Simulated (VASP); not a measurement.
# HC32 (a cell with a defect) in VASP: further runs, part 2 of 2

VASP 6.6.1. The steps go on from the part before.

### Step 3. Single point, PBE

File INCAR:

```
PREC     = Accurate       # precision mode
ENCUT    = 520            # plane-wave cutoff, eV
EDIFF    = 1E-6           # SCF threshold, eV
ISMEAR   = 0              # smearing method
SIGMA    = 0.01           # smearing width, eV
LREAL    = Auto         
LASPH    = True           # aspherical terms in the spheres
NELM     = 120            # most SCF steps
ALGO     = Normal         # electronic algorithm
ISIF     = 2              # what is computed and relaxed
LWAVE    = False          # write WAVECAR
LCHARG   = True           # write CHGCAR
GGA      = PE             # functional
LELF     = True           # ELF
LVHAR    = True         
NBANDS   = 86             # bands
NELECT   = 128.0        
GGA_COMPAT= False
```

File KPOINTS:

```
Automatic mesh
0
Gamma
  1 1 1
  0.25 0.25 0.25
```

File POSCAR:

```
HC32
1.0
   -3.5716218700      3.5716218700      3.5716218700
    3.5716218700     -3.5716218700      3.5716218700
    3.5716218700      3.5716218700     -3.5716218700
C H
32 1
Direct
    0.0000000000      0.0000000000      0.0000000000
    0.0000000000      0.2500000000      0.7500000000
    0.0000000000      0.5000000000      0.5000000000
    0.0000000000      0.7500000000      0.2500000000
    0.2500000000      0.0000000000      0.7500000000
    0.2500000000      0.2500000000      0.5000000000
    0.2051464300      0.4551464300      0.2051464300
    0.2500000000      0.7500000000      0.0000000000
    0.5000000000      0.0000000000      0.5000000000
    0.5000000000      0.2500000000      0.2500000000
    0.5000000000      0.5000000000      0.0000000000
    0.5000000000      0.7500000000      0.7500000000
    0.7500000000      0.0000000000      0.2500000000
    0.7500000000      0.2500000000      0.0000000000
    0.7500000000      0.5000000000      0.7500000000
    0.7500000000      0.7500000000      0.5000000000
    0.0000000000      0.0000000000      0.7500000000
    0.0000000000      0.2500000000      0.5000000000
    0.0000000000      0.5000000000      0.2500000000
    0.0000000000      0.7500000000      0.0000000000
    0.2500000000      0.0000000000      0.5000000000
    0.2500000000      0.2500000000      0.2500000000
    0.2500000000      0.5000000000      0.0000000000
    0.2500000000      0.7500000000      0.7500000000
    0.5000000000      0.0000000000      0.2500000000
    0.5000000000      0.2500000000      0.0000000000
    0.5000000000      0.5000000000      0.7500000000
    0.5448535700      0.7948535700      0.5448535700
    0.7500000000      0.0000000000      0.0000000000
    0.7500000000      0.2500000000      0.7500000000
    0.7500000000      0.5000000000      0.5000000000
    0.7500000000      0.7500000000      0.2500000000
    0.3922890000      0.5965570000      0.3861540000
```

Potentials or basis: VASP PAW PBE potentials, release 64 (C, H).

Launch:

```bash
$ cat potpaw_PBE.64/C/POTCAR potpaw_PBE.64/H/POTCAR > POTCAR
$ mpirun -np 1 vasp_std > vasp.out
```

OUTCAR:

```text
PREC = Accurate
   ENCUT = 520
   EDIFF = 1E-6
   ISMEAR = 0
   LREAL = Auto
   LASPH = True
   NELM = 120
   ISIF = 2
   GGA = PE
   NELECT = 128.0

 ion  position               nearest neighbor table
   1  0.000  0.000  0.000-  17 1.55  20 1.55  22 1.55  29 1.55
   2  0.000  0.250  0.750-  17 1.55  18 1.55  23 1.55  30 1.55
   3  0.000  0.500  0.500-  18 1.55  19 1.55  24 1.55  31 1.55
   4  0.000  0.750  0.250-  19 1.55  20 1.55  21 1.55  32 1.55
   5  0.250  0.000  0.750-  17 1.55  21 1.55  24 1.55  26 1.55
   6  0.250  0.250  0.500-  18 1.55  21 1.55  22 1.55  27 1.55
[... 24 lines left out ...]
  31  0.750  0.500  0.500-   3 1.55  10 1.55  15 1.55  16 1.55
  32  0.750  0.750  0.250-   4 1.55  11 1.55  13 1.55  16 1.55
  33  0.392  0.597  0.386-   7 1.08  28 1.08

  LATTYP: Found a body centered cubic cell.
 ALAT       =     7.1432437400

  Lattice vectors:

 A1 = (  -3.5716218700,   3.5716218700,   3.5716218700)
 A2 = (   3.5716218700,  -3.5716218700,   3.5716218700)
 A3 = (   3.5716218700,   3.5716218700,  -3.5716218700)

Analysis of symmetry for initial positions (statically):
=====================================================================
 Subroutine PRICEL returns:
 Original cell was already a primitive cell.

 Routine SETGRP: Setting up the symmetry group for a
 body centered cubic supercell.

 Subroutine GETGRP returns: Found  1 space group operations
 (whereof  1 operations were pure point group operations)
 out of a pool of 48 trial point group operations.

The static configuration has the point symmetry C_1 .

Analysis of symmetry for dynamics (positions and initial velocities):
=====================================================================
 Subroutine PRICEL returns:
 Original cell was already a primitive cell.

 Routine SETGRP: Setting up the symmetry group for a
 body centered cubic supercell.

 Subroutine GETGRP returns: Found  1 space group operations
 (whereof  1 operations were pure point group operations)
 out of a pool of 48 trial point group operations.

The dynamic configuration has the point symmetry C_1 .

 Subroutine INISYM returns: Found  1 space group operations
 (whereof  1 operations are pure point group operations),
 and found     1 'primitive' translations

----------------------------------------------------------------------------------------

                                     Primitive cell

  volume of cell :     182.2453

  direct lattice vectors                    reciprocal lattice vectors
    -3.571621870  3.571621870  3.571621870     0.000000000  0.139992423  0.139992423
     3.571621870 -3.571621870  3.571621870     0.139992423  0.000000000  0.139992423
     3.571621870  3.571621870 -3.571621870     0.139992423  0.139992423  0.000000000

  length of vectors
     6.186230544  6.186230544  6.186230544     0.197979183  0.197979183  0.197979183

  position of ions in fractional coordinates (direct lattice)
     0.000000000  0.000000000  0.000000000
     0.000000000  0.250000000  0.750000000
     0.000000000  0.500000000  0.500000000
     0.000000000  0.750000000  0.250000000
     0.250000000  0.000000000  0.750000000
     0.250000000  0.250000000  0.500000000
[... 25 lines left out ...]
     0.750000000  0.750000000  0.250000000
     0.392289000  0.596557000  0.386154000

  ion indices of the primitive-cell ions
   primitive index   ion index
                 1           1
                 2           2
                 3           3
                 4           4
                 5           5
                 6           6
[... 25 lines left out ...]
                32          32
                33          33

----------------------------------------------------------------------------------------

 KPOINTS: Automatic mesh

Automatic generation of k-mesh.
 Grid dimensions read from file:
 generate k-points for:    1    1    1

 Generating k-lattice:

  Cartesian coordinates                     Fractional coordinates (reciprocal lattice)
     0.000000000  0.139992423  0.139992423     1.000000000  0.000000000  0.000000000
     0.139992423  0.000000000  0.139992423     0.000000000  1.000000000  0.000000000
     0.139992423  0.139992423  0.000000000     0.000000000  0.000000000  1.000000000

  Length of vectors
     0.197979183  0.197979183  0.197979183

  Shift w.r.t. Gamma in fractional coordinates (k-lattice)
     0.250000000  0.250000000  0.250000000

 Subroutine IBZKPT returns following result:
 ===========================================

 Found      1 irreducible k-points:

 Following reciprocal coordinates:
            Coordinates               Weight
  0.250000  0.250000  0.250000      2.000000
   k-points           NKPTS =      1   k-points in BZ     NKDIM =      1   number of bands    NBANDS=     86
   number of dos      NEDOS =    301   number of ions     NIONS =     33
   total plane-waves  NPLWV = 110592
   dimension x,y,z NGX =    48 NGY =   48 NGZ =   48
   dimension x,y,z NGXF=    96 NGYF=   96 NGZF=   96
   ions per type =              32   1
   NGX,Y,Z   is equivalent  to a cutoff of  12.90, 12.90, 12.90 a.u.
   NGXF,Y,Z  is equivalent  to a cutoff of  25.80, 25.80, 25.80 a.u.
 SYSTEM =  unknown system
   PREC   = accura    normal or accurate (medium, high low for compatibility)
   ISTART =      0    job   : 0-new  1-cont  2-samecut
   ICHARG =      2    charge: 1-file 2-atom 10-const
   ISPIN  =      1    spin polarized calculation?
   LNONCOLLINEAR =      F non collinear calculations
   LSORBIT =      F    spin-orbit coupling
   LASPH  =      T    aspherical Exc in radial PAW
   ENCUT  =  520.0 eV  38.22 Ry    6.18 a.u.  11.50 11.50 11.50*2*pi/ulx,y,z
   NELM   =    120;   NELMIN=  2; NELMDL= -5     # of ELM steps
   EDIFF  = 0.1E-05   stopping-criterion for ELM
   LREAL  =      T    real-space projection
   EDIFFG = 0.1E-04   stopping-criterion for IOM
   NSW    =      0    number of steps for IOM
   IBRION =     -1    ionic relax: 0-MD 1-quasi-New 2-CG
   NFREE  =      0    steps in history (QN), initial steepest desc. (CG)
   ISIF   =      2    stress and relaxation
   ISYM   =      2    0-nonsym 1-usesym 2-fastsym
   POTIM  = 0.5000    time-step for ionic-motion
   TEBEG  =    0.0;   TEEND  =   0.0 temperature during run
   PSTRESS=    0.0 pullay stress
   NELECT =     128.0000    total number of electrons
   NUPDOWN=      -1.0000    fix difference up-down
   EMIN   =  10.00;   EMAX   =-10.00  energy-range for DOS
   EFERMI =   0.00;   METHOD = LEGACY
   ISMEAR =     0;   SIGMA  =   0.01  broadening in eV -4-tet -1-fermi 0-gaus
   EFERMI_NEDOS =   21; number of points for ismear=-14 and -15
   IALGO  =     38    algorithm
   IMIX   =      4    mixing-type and parameters
     AMIX     =   0.40;   BMIX     =  1.00
     AMIX_MAG =   1.60;   BMIX_MAG =  1.00
  volume/ion in A,a.u.               =       5.52        37.27
  Fermi-wavevector in a.u.,A,eV,Ry     =   1.455211  2.749950 28.812235  2.117640
  Thomas-Fermi vector in A             =   2.572272
   LORBIT       =      0    0 simple, 1 ext, 2 COOP (PROOUT), +10 PAW based schemes
   GGA     = PE    functional components
   LHFCALC =     F    Hartree Fock is set to
   AEXX    =    0.0000 exact exchange contribution
   IVDW    =     0    specifies the selected vdW correction
   LEPSILON=     F    determine dielectric tensor
   LRPA    =     F    only Hartree local field effects (RPA)
 non-spin polarized calculation
 Gauss-broadening in eV      SIGMA  =   0.01
  energy-cutoff  :      520.00
  volume of cell :      182.25
 maximum number of plane-waves:      4904
 NGX is ok and might be reduce to    48
   NGX = 23   NGY = 23   NGZ = 23

 number of electron     128.0000030 magnetization

 Free energy of the ion-electron system (eV)
  ---------------------------------------------------
  ext. energy  EPLUGINS =         0.00000000
  ---------------------------------------------------
  free energy    TOTEN  =      -298.82158546 eV

  energy without entropy =     -298.82158546  energy(sigma->0) =     -298.82158546

 E-fermi :   8.2534     XC(G=0): -13.2083

 val. band max:        8.1507737905   @ k =   0.2500   0.2500   0.2500
 cond. band min:      11.3605994012   @ k =   0.2500   0.2500   0.2500
 fundamental gap:      3.2098256106
 Fermi energy:         8.2534269430

 k-point     1 :       0.2500    0.2500    0.2500
  band No.  band energies     occupation
      1     -10.8983      2.00000
      2     -10.1411      2.00000
      3      -9.8609      2.00000
      4      -9.8570      2.00000
      5      -6.8506      2.00000
      6      -6.5458      2.00000
[... 68 lines left out ...]
     75      16.1403      0.00000
     76      16.1813      0.00000
 [bands above 76 left out]

------------------------ aborting loop because EDIFF is reached ----------------------------------------

  FORCE on cell =-STRESS in cart. coord.  units (eV):
  Direction    XX          YY          ZZ          XY          YZ          ZX
  --------------------------------------------------------------------------------------
  -------------------------------------------------------------------------------------
  Total       -2.2937287     -2.3022017     -2.2954805      6.8889401      6.9465285      7.1169153
  in kB      -20.1649072    -20.2393958    -20.1803076     60.5628885     61.0691663     62.5670914
  external PRESSURE =     -20.1948702 kB  Pullay stress =       0.0000000 kB

 VOLUME and BASIS-vectors are now :
 -----------------------------------------------------------------------------
  energy-cutoff  :      520.00
  volume of cell :      182.25
      direct lattice vectors                 reciprocal lattice vectors
    -3.571621870  3.571621870  3.571621870     0.000000000  0.139992423  0.139992423
     3.571621870 -3.571621870  3.571621870     0.139992423  0.000000000  0.139992423
     3.571621870  3.571621870 -3.571621870     0.139992423  0.139992423  0.000000000

 POSITION                                       TOTAL-FORCE (eV/Angst)
 -----------------------------------------------------------------------------------
      0.00000      0.00000      0.00000        -0.774076     -0.003659     -0.773430
      3.57162      1.78581     -1.78581        -0.711828     -0.713490      0.009047
      3.57162      0.00000      0.00000        -0.094424      0.288886      0.076027
      3.57162     -1.78581      1.78581        -0.085107      0.084666      0.311405
      1.78581      3.57162     -1.78581         0.084442      0.015925      0.022812
      1.78581      1.78581      0.00000         0.315810     -0.091489      0.044706
[... 25 lines left out ...]
      0.89291      0.89291      4.46453         0.094489     -0.319634     -0.072750
      2.10876      0.64963      2.15259        -0.338296      0.551835     -0.218532
 -----------------------------------------------------------------------------------
    total drift:                                0.000270     -0.000615      0.000176

  FREE ENERGIE OF THE ION-ELECTRON SYSTEM (eV)
  ---------------------------------------------------
  free  energy   TOTEN  =      -298.8215854637 eV

  energy  without entropy=     -298.8215854637  energy(sigma->0) =     -298.82158546
```

It took 1.7 min on 1 thread of Intel Xeon 8259CL, shared host; peak memory 0.3 GiB.

Results:

```yaml
Free_energy: -298.8216 eV
Largest_force: 2.334 eV/Å
```

Forces on the atoms (eV/Å):
```
C   -0.774 -0.004 -0.773
C   -0.712 -0.713  0.009
C   -0.094  0.289  0.076
C   -0.085  0.085  0.311
C    0.084  0.016  0.023
C    0.316 -0.091  0.045
C    0.261 -0.789  0.155
C    0.313  0.083 -0.087
C    0.871 -0.019  0.879
C    0.035 -0.089  0.311
C    0.070  0.287 -0.096
C    1.382  1.307  0.115
C    0.024  0.015  0.086
C    0.007 -0.701 -0.700
C    0.015  0.085  0.013
C    0.121  1.402  1.487
C   -0.007  0.760  0.759
C   -0.010 -0.024 -0.087
C   -0.033 -0.968 -0.990
C   -0.018 -0.079 -0.019
C   -0.089  0.085 -0.303
C   -1.638 -0.121 -1.658
C   -1.048 -1.043 -0.057
C   -0.077 -0.318  0.093
C   -0.299  0.087 -0.088
C   -0.086 -0.022 -0.009
C   -0.288 -0.042  0.093
C    0.484 -0.421  0.327
C    0.750  0.750 -0.011
C    0.678 -0.002  0.678
C    0.090 -0.034 -0.291
C    0.094 -0.320 -0.073
H   -0.338  0.552 -0.219
```

Caveat: the k points lie up to 1.24 Å⁻¹ apart, too coarse for converged energies, forces and pressures; the cell carries a net charge on a neutralising background, which shifts energy and pressure; the cell is charged against a uniform background, so pressure and absolute levels hang on convention.

### Step 4. Single point, PBE

File INCAR:

```
SYSTEM = HC32
ALGO = Normal
EDIFF = 1E-6
ENCUT = 520
GGA = PE
GGA_COMPAT = .FALSE.
ISIF = 2
ISMEAR = 0
LASPH = .TRUE.
LCHARG = .TRUE.
LELF = .TRUE.
LREAL = Auto
LVHAR = .TRUE.
LWAVE = .FALSE.
NBANDS = 86
NELECT = 130.0
NELM = 120
PREC = Accurate
SIGMA = 0.01
```

KPOINTS is that of step 3.

POSCAR: that of step 3 with these lines changed.

```diff
@@ -2,5 +2,5 @@
 1.0
-   -3.5716218700      3.5716218700      3.5716218700
-    3.5716218700     -3.5716218700      3.5716218700
-    3.5716218700      3.5716218700     -3.5716218700
+   -3.5716218665      3.5716218665      3.5716218665
+    3.5716218665     -3.5716218665      3.5716218665
+    3.5716218665      3.5716218665     -3.5716218665
 C H
```

Launch:

```bash
$ cat potpaw_PBE.64/C/POTCAR potpaw_PBE.64/H/POTCAR > POTCAR
$ mpirun -np 1 vasp_std > vasp.out
```

Wall time 1.9 min (1 thread of Intel Xeon 8259CL, shared host); peak memory 0.3 GiB.

The run converged. Its results:

```yaml
Free_energy: -274.3301 eV
Largest_force: 6.071 eV/Å
```

Forces in eV/Å, atoms in the order of the input:
```
C   -0.501  0.734 -0.504
C   -0.391 -0.406  0.620
C   -0.005  0.010  0.196
C   -0.005  0.200  0.033
C    0.404  0.343  0.341
C    0.083 -0.027  0.184
C   -3.498 -3.543 -3.474
C    0.041  0.201 -0.011
C    0.606  0.810  0.616
C    0.176 -0.022  0.078
C    0.194  0.013 -0.009
C    1.324  1.279  1.245
C    0.333  0.335  0.401
C    0.601 -0.388 -0.376
C    0.283  0.383  0.283
C    1.306  1.401  1.459
C   -0.706  0.467  0.482
C   -0.305 -0.307 -0.390
C   -0.943 -0.763 -0.801
C   -0.358 -0.408 -0.357
C   -0.198 -0.005 -0.013
C   -1.672 -1.411 -1.686
C   -0.897 -0.871 -1.012
C   -0.206 -0.069  0.030
C   -0.010 -0.004 -0.198
C   -0.387 -0.299 -0.296
C   -0.035 -0.179  0.013
C    3.472  3.559  3.454
C    0.467  0.450 -0.688
C    0.352 -0.564  0.350
C    0.013 -0.173 -0.046
C    0.033 -0.077 -0.205
H    0.426 -0.666  0.279
```

Levels at points of the mesh, in eV from the Fermi level:
| k point | band 61 | band 62 | band 63 | band 64 | band 65 | band 66 | band 67 | band 68 | band 69 | band 70 |
| --- | --- | --- | --- | --- | --- | --- | --- | --- | --- | --- |
| (0.25, 0.25, 0.25) | -5.18 | -5.14 | -5.12 | -4.70 | -0.06 | 2.34 | 2.39 | 2.40 | 2.53 | 2.56 |

Caveat: the k points lie up to 1.24 Å⁻¹ apart, too coarse for converged energies, forces and pressures; the cell carries a net charge on a neutralising background, which shifts energy and pressure; the cell is charged against a uniform background, so pressure and absolute levels hang on convention.
